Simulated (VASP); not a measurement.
# ZnO in VASP: single point with PBE

Aim: the single point of ZnO with PBE.

All numbers are computed with VASP 6.6.1; they aren't measurements. Logs are shortened: lines on timing, memory, paths and dates and some standing lists are left out, and cuts for length are marked.

## 1. The cell of the first run

The typed cell holds 16 atoms: a = 6.560 Å, b = 6.560 Å, c = 5.294 Å, α = 90.00°, β = 90.00°, γ = 120.00°.

## 2. Single point, PBE

Input file INCAR:

```
  PREC = Accurate
  ENCUT = 600
  EDIFF = 1E-6
  ISMEAR = -1
  SIGMA = 0.01
  LREAL = False
  LASPH = True
  NELM = 120
  ALGO = Normal
  ISIF = 2
  LWAVE = False
  LCHARG = False
  GGA = PE
  NBANDS = 86
  GGA_COMPAT = False
```

Input file KPOINTS:

```
Automatic mesh
0
Gamma
  1 1 2
  0.25 0.25 0.25
```

Input file POSCAR:

```
ZnO
1.0
    6.5598299800      0.0000000000      0.0000000000
   -3.2799149900      5.6809794100      0.0000000000
    0.0000000000      0.0000000000      5.2940484800
Zn O
8 8
Direct
    0.3349598710      0.1649896121      0.4998027324
    0.3349598710      0.6649896121      0.4998027324
    0.8349598710      0.1649896121      0.4998027324
    0.8349598710      0.6649896121      0.4998027324
    0.1649896121      0.3349598710      0.9998027324
    0.1649896121      0.8349598710      0.9998027324
    0.6649896121      0.3349598710      0.9998027324
    0.6649896121      0.8349598710      0.9998027324
    0.3325387201      0.1675117968      0.8805072676
    0.1675117968      0.3325387201      0.3805072676
    0.3325387201      0.6675117968      0.8805072676
    0.1675117968      0.8325387201      0.3805072676
    0.8325387201      0.1675117968      0.8805072676
    0.6675117968      0.3325387201      0.3805072676
    0.8325387201      0.6675117968      0.8805072676
    0.6675117968      0.8325387201      0.3805072676
```

Potentials or basis: VASP PAW PBE potentials, release 64 (Zn, O).

Command:

```sh
$ cat potpaw_PBE.64/Zn/POTCAR potpaw_PBE.64/O/POTCAR > POTCAR
$ mpirun -np 1 vasp_std > vasp.out
```

OUTCAR:

```text
PREC = Accurate
   ENCUT = 600
   EDIFF = 1E-6
   ISMEAR = -1
   LREAL = False
   LASPH = True
   NELM = 120
   ISIF = 2
   GGA = PE

 ion  position               nearest neighbor table
   1  0.335  0.165  0.500-  12 1.99  14 1.99  10 2.01   9 2.02
   2  0.335  0.665  0.500-  10 1.99  16 1.99  12 2.01  11 2.02
   3  0.835  0.165  0.500-  16 1.99  10 1.99  14 2.01  13 2.02
   4  0.835  0.665  0.500-  14 1.99  12 1.99  16 2.01  15 2.02
   5  0.165  0.335  1.000-  13 1.99  11 1.99   9 2.01  10 2.02
   6  0.165  0.835  1.000-  15 1.99   9 1.99  11 2.01  12 2.02
[... 8 lines left out ...]
  15  0.833  0.668  0.881-   6 1.99   7 1.99   8 2.01   4 2.02
  16  0.668  0.833  0.381-   3 1.99   2 1.99   4 2.01   8 2.02

  LATTYP: Found a hexagonal cell.
 ALAT       =     6.5598299800
 C/A-ratio  =     0.8070405020

  Lattice vectors:

 A1 = (   6.5598299800,   0.0000000000,   0.0000000000)
 A2 = (  -3.2799149900,   5.6809794100,   0.0000000000)
 A3 = (   0.0000000000,   0.0000000000,   5.2940484800)

Analysis of symmetry for initial positions (statically):
=====================================================================
 Subroutine PRICEL returns following result:

  LATTYP: Found a hexagonal cell.
 ALAT       =     3.2799149900
 C/A-ratio  =     1.6140810040

  Lattice vectors:

 A1 = (   3.2799149900,   0.0000000000,   0.0000000000)
 A2 = (  -1.6399574950,   2.8404897050,   0.0000000000)
 A3 = (   0.0000000000,   0.0000000000,   5.2940484800)

   4 primitive cells build up your supercell.

 Routine SETGRP: Setting up the symmetry group for a
 hexagonal supercell.

 Subroutine GETGRP returns: Found  2 space group operations
 (whereof  1 operations were pure point group operations)
 out of a pool of 24 trial point group operations.

The static configuration has the point symmetry C_1 .
 The point group associated with its full space group is C_1h.

Analysis of symmetry for dynamics (positions and initial velocities):
=====================================================================
 Subroutine PRICEL returns following result:

  LATTYP: Found a hexagonal cell.
 ALAT       =     3.2799149900
 C/A-ratio  =     1.6140810040

  Lattice vectors:

 A1 = (   3.2799149900,   0.0000000000,   0.0000000000)
 A2 = (  -1.6399574950,   2.8404897050,   0.0000000000)
 A3 = (   0.0000000000,   0.0000000000,   5.2940484800)

   4 primitive cells build up your supercell.

 Routine SETGRP: Setting up the symmetry group for a
 hexagonal supercell.

 Subroutine GETGRP returns: Found  2 space group operations
 (whereof  1 operations were pure point group operations)
 out of a pool of 24 trial point group operations.

The dynamic configuration has the point symmetry C_1 .
 The point group associated with its full space group is C_1h.

 Subroutine INISYM returns: Found  2 space group operations
 (whereof  1 operations are pure point group operations),
 and found     4 'primitive' translations

----------------------------------------------------------------------------------------

                                     Primitive cell

  volume of cell :      49.3223

  direct lattice vectors                    reciprocal lattice vectors
     3.279914990  0.000000000  0.000000000     0.304885951  0.176025986  0.000000000
    -1.639957495  2.840489705  0.000000000     0.000000000  0.352051971  0.000000000
     0.000000000  0.000000000  5.294048480     0.000000000  0.000000000  0.188891357

  length of vectors
     3.279914990  3.279914991  5.294048480     0.352051971  0.352051971  0.188891357

  position of ions in fractional coordinates (direct lattice)
     0.669919742  0.329979224  0.499802732
     0.329979224  0.669919742  0.999802732
     0.665077440  0.335023594  0.880507268
     0.335023594  0.665077440  0.380507268

  ion indices of the primitive-cell ions
   primitive index   ion index
                 1           1
                 2           5
                 3           9
                 4          10

----------------------------------------------------------------------------------------

 KPOINTS: Automatic mesh

Automatic generation of k-mesh.
 Grid dimensions read from file:
 generate k-points for:    1    1    2

 Generating k-lattice:

  Cartesian coordinates                     Fractional coordinates (reciprocal lattice)
     0.152442975  0.088012993  0.000000000     1.000000000  0.000000000  0.000000000
     0.000000000  0.176025986  0.000000000     0.000000000  1.000000000  0.000000000
     0.000000000  0.000000000  0.094445678     0.000000000  0.000000000  0.500000000

  Length of vectors
     0.176025986  0.176025986  0.094445678

  Shift w.r.t. Gamma in fractional coordinates (k-lattice)
     0.250000000  0.250000000  0.250000000

 Subroutine IBZKPT returns following result:
 ===========================================

 Found      8 irreducible k-points:

 Following reciprocal coordinates:
            Coordinates               Weight
  0.250000  0.250000  0.125000      2.000000
 -0.250000  0.500000  0.125000      4.000000
  0.500000  0.250000  0.125000      4.000000
 -0.250000 -0.250000  0.125000      2.000000
  0.250000  0.250000 -0.375000      2.000000
 -0.250000  0.500000 -0.375000      4.000000
  0.500000  0.250000 -0.375000      4.000000
 -0.250000 -0.250000 -0.375000      2.000000
   k-points           NKPTS =      8   k-points in BZ     NKDIM =      8   number of bands    NBANDS=     86
   number of dos      NEDOS =    301   number of ions     NIONS =     16
   total plane-waves  NPLWV = 122472
   dimension x,y,z NGX =    54 NGY =   54 NGZ =   42
   dimension x,y,z NGXF=   108 NGYF=  108 NGZF=   84
   ions per type =               8   8
   NGX,Y,Z   is equivalent  to a cutoff of  13.69, 13.69, 13.19 a.u.
   NGXF,Y,Z  is equivalent  to a cutoff of  27.37, 27.37, 26.38 a.u.
 SYSTEM =  unknown system
   PREC   = accura    normal or accurate (medium, high low for compatibility)
   ISTART =      0    job   : 0-new  1-cont  2-samecut
   ICHARG =      2    charge: 1-file 2-atom 10-const
   ISPIN  =      1    spin polarized calculation?
   LNONCOLLINEAR =      F non collinear calculations
   LSORBIT =      F    spin-orbit coupling
   LASPH  =      T    aspherical Exc in radial PAW
   ENCUT  =  600.0 eV  44.10 Ry    6.64 a.u.  13.10 13.10 10.57*2*pi/ulx,y,z
   NELM   =    120;   NELMIN=  2; NELMDL= -5     # of ELM steps
   EDIFF  = 0.1E-05   stopping-criterion for ELM
   LREAL  =      F    real-space projection
   EDIFFG = 0.1E-04   stopping-criterion for IOM
   NSW    =      0    number of steps for IOM
   IBRION =     -1    ionic relax: 0-MD 1-quasi-New 2-CG
   NFREE  =      0    steps in history (QN), initial steepest desc. (CG)
   ISIF   =      2    stress and relaxation
   ISYM   =      2    0-nonsym 1-usesym 2-fastsym
   POTIM  = 0.5000    time-step for ionic-motion
   TEBEG  =    0.0;   TEEND  =   0.0 temperature during run
   PSTRESS=    0.0 pullay stress
   NELECT =     144.0000    total number of electrons
   NUPDOWN=      -1.0000    fix difference up-down
   EMIN   =  10.00;   EMAX   =-10.00  energy-range for DOS
   EFERMI =   0.00;   METHOD = LEGACY
   ISMEAR =    -1;   SIGMA  =   0.01  broadening in eV -4-tet -1-fermi 0-gaus
   EFERMI_NEDOS =   21; number of points for ismear=-14 and -15
   IALGO  =     38    algorithm
   IMIX   =      4    mixing-type and parameters
     AMIX     =   0.40;   BMIX     =  1.00
     AMIX_MAG =   1.60;   BMIX_MAG =  1.00
  volume/ion in A,a.u.               =      12.33        83.21
  Fermi-wavevector in a.u.,A,eV,Ry     =   1.473990  2.785436 29.560635  2.172645
  Thomas-Fermi vector in A             =   2.588816
   LORBIT       =      0    0 simple, 1 ext, 2 COOP (PROOUT), +10 PAW based schemes
   GGA     = PE    functional components
   LHFCALC =     F    Hartree Fock is set to
   AEXX    =    0.0000 exact exchange contribution
   IVDW    =     0    specifies the selected vdW correction
   LEPSILON=     F    determine dielectric tensor
   LRPA    =     F    only Hartree local field effects (RPA)
 non-spin polarized calculation
  energy-cutoff  :      600.00
  volume of cell :      197.29
 maximum number of plane-waves:      6600
 NGX is ok and might be reduce to    54
   NGX = 27   NGY = 27   NGZ = 21

 number of electron     144.0000027 magnetization

 Free energy of the ion-electron system (eV)
  ---------------------------------------------------
  ext. energy  EPLUGINS =         0.00000000
  ---------------------------------------------------
  free energy    TOTEN  =       -72.31650207 eV

  energy without entropy =      -72.31650207  energy(sigma->0) =      -72.31650207

 E-fermi :   0.6952     XC(G=0): -10.7337

 val. band max:        0.4548384318   @ k =   0.5000   0.2500   0.1250
 cond. band min:       3.7840536790   @ k =  -0.2500   0.5000   0.1250
 fundamental gap:      3.3292152473
 Fermi energy:         0.6952176883

 k-point     1 :       0.2500    0.2500    0.1250
  band No.  band energies     occupation
      1     -16.7391      2.00000
      2     -16.5248      2.00000
      3     -16.5248      2.00000
      4     -16.2463      2.00000
      5     -16.2408      2.00000
      6     -16.1735      2.00000
[... 76 lines left out ...]
     83       9.1186      0.00000
     84       9.1790      0.00000

 k-point     2 :      -0.2500    0.5000    0.1250
  band No.  band energies     occupation
      1     -16.7394      2.00000
      2     -16.5248      2.00000
      3     -16.5247      2.00000
      4     -16.2472      2.00000
      5     -16.2430      2.00000
      6     -16.1747      2.00000
[... 511 lines left out ...]
     83       9.5782      0.00000
     84       9.5998      0.00000

 k-point     8 :      -0.2500   -0.2500   -0.3750
  band No.  band energies     occupation
      1     -16.5964      2.00000
      2     -16.4196      2.00000
      3     -16.4196      2.00000
      4     -16.3921      2.00000
      5     -16.2738      2.00000
      6     -16.2738      2.00000
[... 76 lines left out ...]
     83       9.5849      0.00000
     84       9.5850      0.00000
 [bands above 84 left out]

------------------------ aborting loop because EDIFF is reached ----------------------------------------

  FORCE on cell =-STRESS in cart. coord.  units (eV):
  Direction    XX          YY          ZZ          XY          YZ          ZX
  --------------------------------------------------------------------------------------
  -------------------------------------------------------------------------------------
  Total       -0.4560545     -0.0376447      1.0825886      0.3623535      0.0095961      0.0055403
  in kB       -3.7035962     -0.3057111      8.7916485      2.9426548      0.0779296      0.0449922
  external PRESSURE =       1.5941137 kB  Pullay stress =       0.0000000 kB

 VOLUME and BASIS-vectors are now :
 -----------------------------------------------------------------------------
  energy-cutoff  :      600.00
  volume of cell :      197.29
      direct lattice vectors                 reciprocal lattice vectors
     6.559829980  0.000000000  0.000000000     0.152442975  0.088012993  0.000000000
    -3.279914990  5.680979410  0.000000000     0.000000000  0.176025986  0.000000000
     0.000000000  0.000000000  5.294048480     0.000000000  0.000000000  0.188891357

 POSITION                                       TOTAL-FORCE (eV/Angst)
 -----------------------------------------------------------------------------------
      1.65613      0.93730      2.64598        -0.063515      0.039353      0.002794
      0.01617      3.77779      2.64598        -0.063515      0.039353      0.002794
      4.93604      0.93730      2.64598        -0.063515      0.039353      0.002794
      3.29609      3.77779      2.64598        -0.063515      0.039353      0.002794
     -0.01634      1.90290      5.29300         0.065838     -0.035329      0.002794
     -1.65629      4.74339      5.29300         0.065838     -0.035329      0.002794
[... 8 lines left out ...]
      3.27193      3.79212      4.66145        -0.038632      0.019622     -0.002794
      1.64811      4.72964      2.01442         0.036309     -0.023646     -0.002794
 -----------------------------------------------------------------------------------
    total drift:                                0.000020      0.000034      0.002354

  FREE ENERGIE OF THE ION-ELECTRON SYSTEM (eV)
  ---------------------------------------------------
  free  energy   TOTEN  =       -72.3165020669 eV

  energy  without entropy=      -72.3165020669  energy(sigma->0) =      -72.31650207
```

Run time: 3 min. Hardware: 1 thread of AMD EPYC 7R13 (Zen 3), shared host; peak memory 0.36 GiB.

What came out:

* Free energy: -72.3165 eV
* Pressure: 0.2 GPa
* Largest force: 0.075 eV/Å
* Band gap on the k mesh: 3.33 eV

Forces in eV/Å, atoms in the order of the input:
```
Zn  -0.064  0.039  0.003
Zn  -0.064  0.039  0.003
Zn  -0.064  0.039  0.003
Zn  -0.064  0.039  0.003
Zn   0.066 -0.035  0.003
Zn   0.066 -0.035  0.003
Zn   0.066 -0.035  0.003
Zn   0.066 -0.035  0.003
O   -0.039  0.020 -0.003
O    0.036 -0.024 -0.003
O   -0.039  0.020 -0.003
O    0.036 -0.024 -0.003
O   -0.039  0.020 -0.003
O    0.036 -0.024 -0.003
O   -0.039  0.020 -0.003
O    0.036 -0.024 -0.003
```

Caveat: the k points lie up to 1.11 Å⁻¹ apart; a shifted mesh leaves out Γ, where band edges can lie. A k mesh can miss the band edges.
